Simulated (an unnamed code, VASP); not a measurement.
## Cross-check of CuCl between VASP and the unnamed code

One calculation is typed for both programs; each brings its own data sets. How far apart do they land? The cell is taken from a series of runs on this material, whose earlier steps may have relaxed, scaled, displaced or heated it; both programs get it as it stands.

Method: plane waves, with VASP 6.6.1 beside it; PBEsol, in the unnamed code.

## (1) The structure

Symmetry: P6_3mc, No. 186, hexagonal system. The conventional cell has a = 3.719 Å, b = 3.719 Å, c = 6.179 Å, α = 90.00°, β = 90.00°, γ = 120.00°. Cu has 4 Cl at 2.27 to 2.30 Å nearest. Cl has 4 Cu at 2.27 to 2.30 Å nearest. Farther neighbours and most contacts between anions are not listed.

## (2) VASP: relaxation of cell and atoms, PBEsol

The relaxed volume is the usual yardstick between codes: in a stiff, nearly cubic crystal its relative difference is about their pressure difference at one cell divided by the bulk modulus.

Lines of VASP's logs that name or quote its potential files are left out.

File INCAR:

```
SYSTEM = CuCl
PREC = Accurate
ENCUT = 600
EDIFF = 1E-07
NELM = 120
ISMEAR = 0
SIGMA = 0.02
LREAL = .FALSE.
ALGO = Normal
GGA = PS
NBANDS = 24
LASPH = .TRUE.
LORBIT = 11
LWAVE = .FALSE.
LCHARG = .FALSE.
ISIF = 3
IBRION = 2
NSW = 80
EDIFFG = -0.005
GGA_COMPAT = .FALSE.
NELMIN = 4
EFERMI = MIDGAP
```

File POSCAR:

```
CuCl
1.0
    3.7186030000      0.0000000000      0.0000000000
   -1.8593010000      3.2204040000      0.0000000000
    0.0000000000      0.0000000000      6.1788920000
Cu Cl
2 2
Direct
    0.3333332437      0.6666666667      0.0084486021
    0.6666664874      0.3333333333      0.5084486021
    0.3333332437      0.6666666667      0.3765514918
    0.6666664874      0.3333333333      0.8765514918
```

File KPOINTS:

```
Automatic mesh
0
Gamma
12 12 6
0 0 0
```

PAW data sets: Cu and Cl (PBE family, release 64).

Run with:

```
$ mpirun -np 1 vasp_std
```

Numbers of over 12 decimals in the logs are rounded to 6 here.

The program printed:

```text
[banner, memory and clock lines left out]
running    1 mpi-ranks, on    1 nodes
 distrk:  each k-point on    1 cores,    1 groups
 distr:  one band on    1 cores,    1 groups

 POSCAR found type information on POSCAR CuCl
 POSCAR found :  2 types and       4 ions
|                                                                             |
|               ----> ADVICE to this user running VASP <----                  |
|                                                                             |
|     You enforced a specific xc type in the INCAR file but a different       |
|     [... a line on the potential file left out ...]
|     I HOPE YOU KNOW WHAT YOU ARE DOING!                                     |
|                                                                             |

 LDA part: xc-table for (Slater+PW92), standard interpolation
 POSCAR, INCAR and KPOINTS ok, starting setup
 FFT: planning ... GRIDC
 FFT: planning ... GRID_SOFT
 FFT: planning ... GRID
 WAVECAR not read
 entering main loop
       N       E                     dE             d eps       ncg     rms          rms(c)
DAV:   1     0.324658736051E+03    0.32466E+03   -0.17946E+04  3648   0.212E+03
DAV:   2     0.276698253347E+02   -0.29699E+03   -0.28510E+03  3688   0.389E+02
DAV:   3    -0.129717313182E+02   -0.40642E+02   -0.39898E+02  5224   0.163E+02
DAV:   4    -0.146093794463E+02   -0.16376E+01   -0.16328E+01  4920   0.321E+01
DAV:   5    -0.146756550350E+02   -0.66276E-01   -0.66254E-01  5376   0.576E+00    0.912E+00
DAV:   6    -0.143831021783E+02    0.29255E+00   -0.72221E+00  5464   0.574E+01    0.536E+00
DAV:   7    -0.141267856965E+02    0.25632E+00   -0.20626E+00  4808   0.337E+01    0.281E+00
DAV:   8    -0.141255678744E+02    0.12178E-02   -0.59573E-02  5808   0.180E+00    0.865E-01
DAV:   9    -0.141201818032E+02    0.53861E-02   -0.26343E-02  5656   0.372E+00    0.854E-02
DAV:  10    -0.141205818909E+02   -0.40009E-03   -0.23907E-03  5312   0.366E-01    0.606E-02
DAV:  11    -0.141206017160E+02   -0.19825E-04   -0.12576E-04  5528   0.778E-02    0.223E-02
DAV:  12    -0.141206063530E+02   -0.46369E-05   -0.24431E-05  5584   0.971E-02    0.152E-02
DAV:  13    -0.141206065679E+02   -0.21493E-06   -0.28614E-06  5952   0.305E-02    0.504E-03
DAV:  14    -0.141206065698E+02   -0.18608E-08   -0.14604E-07  3576   0.483E-03
   1 F= -.14120607E+02 E0= -.14120607E+02  d E =-.141206E+02
 curvature:   0.00 expect dE= 0.000E+00 dE for cont linesearch  0.000E+00
 trial: gam= 0.00000 g(F)=  0.248E-05 g(S)=  0.582E-03 ort = 0.000E+00 (trialstep = 0.100E+01)
 search vector abs. value=  0.584E-03
 bond charge predicted
       N       E                     dE             d eps       ncg     rms          rms(c)
DAV:   1    -0.141324139114E+02   -0.11807E-01   -0.20222E-01  4304   0.801E+00    0.836E-01
DAV:   2    -0.141240723509E+02    0.83416E-02   -0.10005E-01  4336   0.700E+00    0.266E-01
DAV:   3    -0.141212366036E+02    0.28357E-02   -0.16923E-02  4496   0.323E+00    0.142E-01
DAV:   4    -0.141209772184E+02    0.25939E-03   -0.11143E-03  5704   0.277E-01    0.777E-02
DAV:   5    -0.141209348884E+02    0.42330E-04   -0.58844E-05  5976   0.169E-01    0.463E-02
DAV:   6    -0.141209054941E+02    0.29394E-04   -0.35774E-05  5784   0.881E-02    0.759E-03
DAV:   7    -0.141209059029E+02   -0.40877E-06   -0.40907E-06  4448   0.155E-02    0.560E-03
DAV:   8    -0.141209060775E+02   -0.17464E-06   -0.20317E-07  3344   0.736E-03    0.329E-03
DAV:   9    -0.141209061356E+02   -0.58118E-07   -0.45385E-07  3832   0.187E-02
   2 F= -.14120906E+02 E0= -.14120906E+02  d E =-.299566E-03
 trial-energy change:   -0.000300  1 .order   -0.000308   -0.000584   -0.000032
 step:   1.0655(harm=  1.0589)  dis= 0.00018  next Energy=   -14.120907 (dE=-0.301E-03)
 reached required accuracy - stopping structural energy minimisation
```

Hardware: 1 MPI rank of Intel Xeon Platinum 8559C (Emerald Rapids), shared host.

From OUTCAR (step 2):

```text
ion  position               nearest neighbor table
   1  0.333  0.667  0.008-   3 2.27   4 2.30   4 2.30   4 2.30
   2  0.667  0.333  0.508-   4 2.27   3 2.30   3 2.30   3 2.30
   3  0.333  0.667  0.377-   1 2.27   2 2.30   2 2.30   2 2.30
   4  0.667  0.333  0.877-   2 2.27   1 2.30   1 2.30   1 2.30

  LATTYP: Found a hexagonal cell.
 ALAT       =     3.7186030000
 C/A-ratio  =     1.6616164726

 Subroutine GETGRP returns: Found 12 space group operations
 (whereof  6 operations were pure point group operations)

The static configuration has the point symmetry C_3v.
 The point group associated with its full space group is C_6v.

 Found     76 irreducible k-points:

   k-points           NKPTS =     76   k-points in BZ     NKDIM =     76   number of bands    NBANDS=     24

   dimension x,y,z NGX =    30 NGY =   30 NGZ =   50
   dimension x,y,z NGXF=    60 NGYF=   60 NGZF=  100

   ENCUT  =  600.0 eV  44.10 Ry    6.64 a.u.   7.43  7.43 12.34*2*pi/ulx,y,z

   NELECT =      36.0000    total number of electrons

 k-points in reciprocal lattice and weights: Automatic mesh
   0.00000000  0.00000000  0.00000000       0.001
   0.08333333  0.00000000  0.00000000       0.007
   0.16666667  0.00000000  0.00000000       0.007
   0.25000000  0.00000000  0.00000000       0.007
   0.33333333  0.00000000  0.00000000       0.007
   0.41666667  0.00000000  0.00000000       0.007
   0.50000000  0.00000000  0.00000000       0.003
   0.08333333  0.08333333  0.00000000       0.007
   0.16666667  0.08333333  0.00000000       0.014
[...]
0.33333333  0.25000000  0.50000000       0.014
   0.33333333  0.33333333  0.50000000       0.002

 average (electrostatic) potential at core
       1 -65.4586       2 -65.4586       3 -92.8796       4 -92.8796

 E-fermi :   4.6898

 k-point     1 :       0.0000    0.0000    0.0000
  band No.  band energies     occupation
    ...
     14       3.7154      2.00000
     15       3.7154      2.00000
     16       4.3312      2.00000
     17       4.3958      2.00000
     18       4.3958      2.00000
     19       4.9838      0.00000
     20       7.2890      0.00000
     21      11.0799      0.00000
     22      11.1601      0.00000
     23      11.1601      0.00000
    ...

 k-point     2 :       0.0833    0.0000    0.0000
  band No.  band energies     occupation
    ...
     14       3.6195      2.00000
     15       3.6691      2.00000
     16       4.2026      2.00000
     17       4.3028      2.00000
     18       4.3643      2.00000
     19       5.3262      0.00000
     20       7.5402      0.00000
     21      10.8047      0.00000
     22      11.2534      0.00000
     23      11.2729      0.00000
    ...

 k-point     3 :       0.1667    0.0000    0.0000
  band No.  band energies     occupation
    ...
     14       3.4066      2.00000
     15       3.5486      2.00000
     16       3.9397      2.00000
     17       4.2062      2.00000
     18       4.2736      2.00000
     19       5.9795      0.00000
     20       8.1100      0.00000
     21      10.1436      0.00000
     22      11.1205      0.00000
     23      11.4403      0.00000
    ...

  Total        0.0059333      0.0059333      0.0077622      0.0000000     -0.0000000      0.0000000
  in kB        0.1278857      0.1278857      0.1673045      0.0000000     -0.0000000      0.0000000
  external PRESSURE =       0.1410253 kB  Pullay stress =       0.0000000 kB

  energy-cutoff  :      600.00
  volume of cell :       74.33
      direct lattice vectors                 reciprocal lattice vectors
     3.723969153  0.000000001  0.000000000     0.268530688  0.155036256 -0.000000000
    -1.861984075  3.225051221 -0.000000000    -0.000000000  0.310072595 -0.000000000
     0.000000000  0.000000000  6.189323631    -0.000000000  0.000000000  0.161568543

 POSITION                                       TOTAL-FORCE (eV/Angst)
 -----------------------------------------------------------------------------------
      0.00000      2.15003      0.05246        -0.000000     -0.000000      0.003259
      1.86198      1.07502      3.14713        -0.000000     -0.000000      0.003259
      0.00000      2.15003      2.33043        -0.000000      0.000000     -0.003259
      1.86198      1.07502      5.42509         0.000000     -0.000000     -0.003259
 -----------------------------------------------------------------------------------
    total drift:                                0.001058     -0.000020      0.002609

  FREE ENERGIE OF THE ION-ELECTRON SYSTEM (eV)
  ---------------------------------------------------
  free  energy   TOTEN  =       -14.1209061356 eV

  energy  without entropy=      -14.1209061356  energy(sigma->0) =      -14.12090614

 reached required accuracy - stopping structural energy minimisation

 total charge
# of ion       s       p       d       tot
------------------------------------------
    1        0.302   0.299   9.376   9.976
    2        0.302   0.299   9.376   9.976
    3        1.575   3.484   0.000   5.058
    4        1.575   3.484   0.000   5.058
--------------------------------------------------
tot          3.753   7.565  18.751  30.070

[... 3 further parts left out ...]
```

CONTCAR:

```
CuCl
   1.00000000000000
     3.7239691528942962    0.0000000008331487    0.0000000000000000
    -1.8619840750040926    3.2250512214333602   -0.0000000000000000
     0.0000000000000000    0.0000000000000000    6.1893236307106294
  Cu              Cl
     2     2
Direct
     0.3333332436999967    0.6666666667000030    0.0084766193766697
     0.6666664874000006    0.3333333332999970    0.5084766193766698
     0.3333332436999967    0.6666666667000030    0.3765234745233343
     0.6666664874000006    0.3333333332999970    0.8765234745233342
```

This run has no spin polarisation, so a moment on Cu, if there is one, isn't seen.

[end of part 1 of 2]

[Lines on the potential files, build, host, timing and source positions are cut from VASP's logs without a mark.]

[Logs are printed without paths, hosts, clocks, repeated set-up lines and the standing remarks that a program may print on its own settings, such as how far it seeks lower states.]

[Hosts, paths, dates, database ids (printed as entryN), source tags and the programs' standing remarks are cut or masked in the printed files.]

[VASP runs that did not converge can be left out without a line of their own.]
